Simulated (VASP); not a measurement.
# In16SO23 (a cell with a defect) (S_O) in VASP: notebook, part 2 of 2

VASP 6.6.1. Earlier steps stand in the parts before.

## (3) Single point, PBE

File INCAR:

```
PREC = Accurate ; ENCUT = 520
EDIFF = 1E-6 ; ISMEAR = -1
SIGMA = 0.01 ; LREAL = Auto
LASPH = True ; NELM = 120
ALGO = Normal ; ISIF = 2
LWAVE = False ; LCHARG = False
GGA = PE ; NBANDS = 202
NELECT = 351.0 ; GGA_COMPAT = False
```

File KPOINTS:

```
Automatic mesh
0
Gamma
  1 1 1
  0.25 0.25 0.25
```

File POSCAR:

```
In16SO23
1.0
   -5.1442825144      5.1442825144      5.1442825144
    5.1442825144     -5.1442825144      5.1442825144
    5.1442825144      5.1442825144     -5.1442825144
In S O
16 1 23
Direct
    0.2810961951      0.5293674930      0.7481893003
    0.7134549285      0.4662804217      0.2503645050
    0.0057259780      0.5074677905      0.0035461610
   -0.0003282299      0.0029008572      0.4980305681
    0.7558902639      0.2860562738      0.5343150252
    0.2143955874      0.7088851649      0.4622036296
    0.8232431160      0.0738792403      0.7704877874
    0.2154045566      0.9648739169      0.2486974210
    0.5348364289      0.7519484062      0.2753370998
    0.7479960393      0.7780581386      0.0281647441
    0.4968826655     -0.0023690604     -0.0017807317
    0.4870830684      0.4703597617      0.4899258572
    0.2567599314      0.2177441510      0.9688489849
    0.4679686074      0.2456629191      0.7192496136
    0.9640067856      0.2477204036      0.2188333135
    0.0296383470      0.7506717685      0.7842368966
    0.5408162174      0.7870897632      0.5841167550
    0.7705188719      0.5391445200      0.5349232061
    0.5091597046      0.2339722804      0.9649323747
    0.7706231684      0.7277240954      0.2624601463
    0.2188910075      0.4485321434      0.4624804344
    0.2736744106      0.0098909590      0.0472986897
    0.4579768311      0.4663365032      0.2316186826
    0.9580885873      0.7292002172      0.9932242575
    0.7333094141      0.2256344693      0.2686618032
    0.9537964237      0.5022344117      0.2280207190
    0.2282863039      0.9637410832      0.5044787718
    0.0607483319      0.2870824549      0.0245874581
    0.0383288239      0.4923563491      0.7673397574
    0.7299947242      0.9930399575      0.9549617178
    0.2752300571      0.7376632078      0.2345497168
    1.0003605973      0.9624134817      0.7316117586
    0.7367980841      0.2757228870      0.7779286877
    0.2547736430      0.7691116942      0.7298720912
    0.2287018150      0.2709652718      0.7374010689
    0.4924215922      0.7634138629      0.0313800292
    0.0044098840      0.0393591032      0.2656025002
    0.7682654425      0.0398302748      0.4907326676
    0.5411355313      0.5271251934      0.7708527939
    0.4659378193      0.2166601546      0.4574027855
```

Potentials or basis: VASP PAW PBE potentials, release 64 (In_d, S, O).

Command:

```bash
$ cat potpaw_PBE.64/In_d/POTCAR potpaw_PBE.64/S/POTCAR potpaw_PBE.64/O/POTCAR > POTCAR
$ mpirun -np 1 vasp_std > vasp.out
```

OUTCAR:

```text
PREC = Accurate
   ENCUT = 520
   EDIFF = 1E-6
   ISMEAR = -1
   LREAL = Auto
   LASPH = True
   NELM = 120
   ISIF = 2
   GGA = PE
   NELECT = 351.0

 ion  position               nearest neighbor table
   1  0.281  0.529  0.748-  29 2.15  35 2.15  21 2.21  36 2.23  39 2.27  34 2.28  12 3.40  11 3.42
                            10 3.42   6 3.43  14 3.45  16 3.47   4 3.84   5 3.84   9 3.85   3 3.86
[... 494 lines left out ...]
  Total       -0.5160282     -0.3817599      5.5390296     -1.0028262      1.7821871      2.5029181
  in kB       -1.5182720     -1.1232242     16.2970817     -2.9505423      5.2435987      7.3641528
  external PRESSURE =       4.5518619 kB  Pullay stress =       0.0000000 kB

 VOLUME and BASIS-vectors are now :
 -----------------------------------------------------------------------------
  energy-cutoff  :      520.00
  volume of cell :      544.55
      direct lattice vectors                 reciprocal lattice vectors
    -5.144282514  5.144282514  5.144282514     0.000000000  0.097195284  0.097195284
     5.144282514 -5.144282514  5.144282514     0.097195284  0.000000000  0.097195284
     5.144282514  5.144282514 -5.144282514     0.097195284  0.097195284  0.000000000

 POSITION                                       TOTAL-FORCE (eV/Angst)
 -----------------------------------------------------------------------------------
      5.12607      2.57172      0.32036         0.008668      0.003989      0.003989
      0.01641      2.55948      4.78095         0.000387      0.002003      0.004871
      2.59934     -2.56286      2.62177         0.013524      0.004793     -0.013393
     -2.56566      7.68968      2.59551        -0.002311     -0.000446      0.002175
      0.33171      5.16563      2.61140         0.003073      0.000919     -0.004487
      4.92150     -0.16609      2.37191        -0.015363      0.021978      0.016850
[... 32 lines left out ...]
      3.89341      4.03756      1.52995         0.005549      0.001668      0.014553
      1.07065      3.63536      1.15847        -0.019092      0.011704     -0.004179
 -----------------------------------------------------------------------------------
    total drift:                                0.012104      0.013266     -0.018940

  FREE ENERGIE OF THE ION-ELECTRON SYSTEM (eV)
  ---------------------------------------------------
  free  energy   TOTEN  =      -225.0004106797 eV

  energy  without entropy=     -224.9865477335  energy(sigma->0) =     -224.99347921
```

OSZICAR:

```text
N       E                     dE             d eps       ncg     rms          rms(c)
DAV:   1     0.633980459795E+04    0.63398E+04   -0.14761E+05   412   0.245E+03
DAV:   2     0.153138734486E+04   -0.48084E+04   -0.46627E+04   404   0.756E+02
DAV:   3    -0.270786046481E+01   -0.15341E+04   -0.14538E+04   420   0.346E+02
DAV:   4    -0.253870992791E+03   -0.25116E+03   -0.24585E+03   528   0.138E+02
DAV:   5    -0.263585967753E+03   -0.97150E+01   -0.96149E+01   520   0.309E+01    0.437E+01
DAV:   6    -0.224971514718E+03    0.38614E+02   -0.19382E+02   584   0.638E+01    0.369E+01
DAV:   7    -0.225289642477E+03   -0.31813E+00   -0.18223E+01   536   0.131E+01    0.102E+01
DAV:   8    -0.225068139667E+03    0.22150E+00   -0.20359E+00   624   0.542E+00    0.547E+00
DAV:   9    -0.225019035781E+03    0.49104E-01   -0.47471E-01   616   0.413E+00    0.287E+00
DAV:  10    -0.224993932601E+03    0.25103E-01   -0.24210E-01   568   0.239E+00    0.796E-01
DAV:  11    -0.224997817891E+03   -0.38853E-02   -0.74741E-02   528   0.126E+00    0.387E-01
DAV:  12    -0.224998925428E+03   -0.11075E-02   -0.98064E-03   616   0.531E-01    0.259E-01
DAV:  13    -0.224999975825E+03   -0.10504E-02   -0.23268E-03   560   0.216E-01    0.129E-01
DAV:  14    -0.225000350525E+03   -0.37470E-03   -0.66194E-04   544   0.112E-01    0.473E-02
DAV:  15    -0.225000393592E+03   -0.43067E-04   -0.21413E-04   552   0.911E-02    0.379E-02
DAV:  16    -0.225000406807E+03   -0.13216E-04   -0.34833E-05   528   0.339E-02    0.206E-02
DAV:  17    -0.225000410966E+03   -0.41591E-05   -0.15019E-05   448   0.145E-02    0.817E-03
DAV:  18    -0.225000410680E+03    0.28656E-06   -0.14903E-06   264   0.682E-03
   1 F= -.22500041E+03 E0= -.22499348E+03  d E =-.138629E-01
```

Run time: 7.9 min. Hardware: 1 thread of Intel Xeon Platinum 8259CL at 2.50GHz (Skylake/Cascade Lake), shared host; peak memory 0.71 GiB.

Results:

```
Free energy   : -225.0004 eV
Largest force : 0.057 eV/Å
```

Forces in eV/Å, atoms in the order of the input:
```
In   0.009  0.004  0.004
In   0.000  0.002  0.005
In   0.014  0.005 -0.013
In  -0.002  0.000  0.002
In   0.003  0.001 -0.004
In  -0.015  0.022  0.017
In  -0.021 -0.020 -0.049
In   0.001  0.003 -0.003
In   0.021  0.024 -0.030
In  -0.003 -0.005 -0.003
In  -0.007 -0.014 -0.003
In   0.017 -0.018  0.019
In   0.002  0.003  0.002
In  -0.016  0.001 -0.006
In  -0.001 -0.012 -0.004
In   0.008  0.002 -0.003
S   -0.005 -0.003  0.002
O    0.014 -0.005  0.011
O   -0.005  0.006  0.013
O   -0.005  0.013  0.010
O    0.002  0.009  0.022
O    0.003 -0.004  0.001
O    0.011 -0.012 -0.005
O   -0.003 -0.009 -0.006
O   -0.001  0.007 -0.004
O   -0.013 -0.009 -0.004
O    0.006  0.006  0.008
O    0.021  0.022  0.012
O   -0.007  0.003  0.004
O   -0.012 -0.014  0.010
O    0.001  0.009 -0.001
O   -0.013 -0.004 -0.005
O    0.008 -0.011 -0.009
O   -0.002  0.007  0.013
O    0.004 -0.006 -0.004
O    0.000 -0.011 -0.003
O    0.003  0.001  0.006
O   -0.004 -0.004 -0.010
O    0.006  0.002  0.015
O   -0.019  0.012 -0.004
```

Caveat: the k points lie up to 0.86 Å⁻¹ apart; the cell carries a net charge on a neutralising background, which shifts energy and pressure; the cell is charged against a uniform background, so pressure and absolute levels hang on convention; an odd number of electrons without spin polarisation forces a metal; a magnetic or distorted state may lie lower.
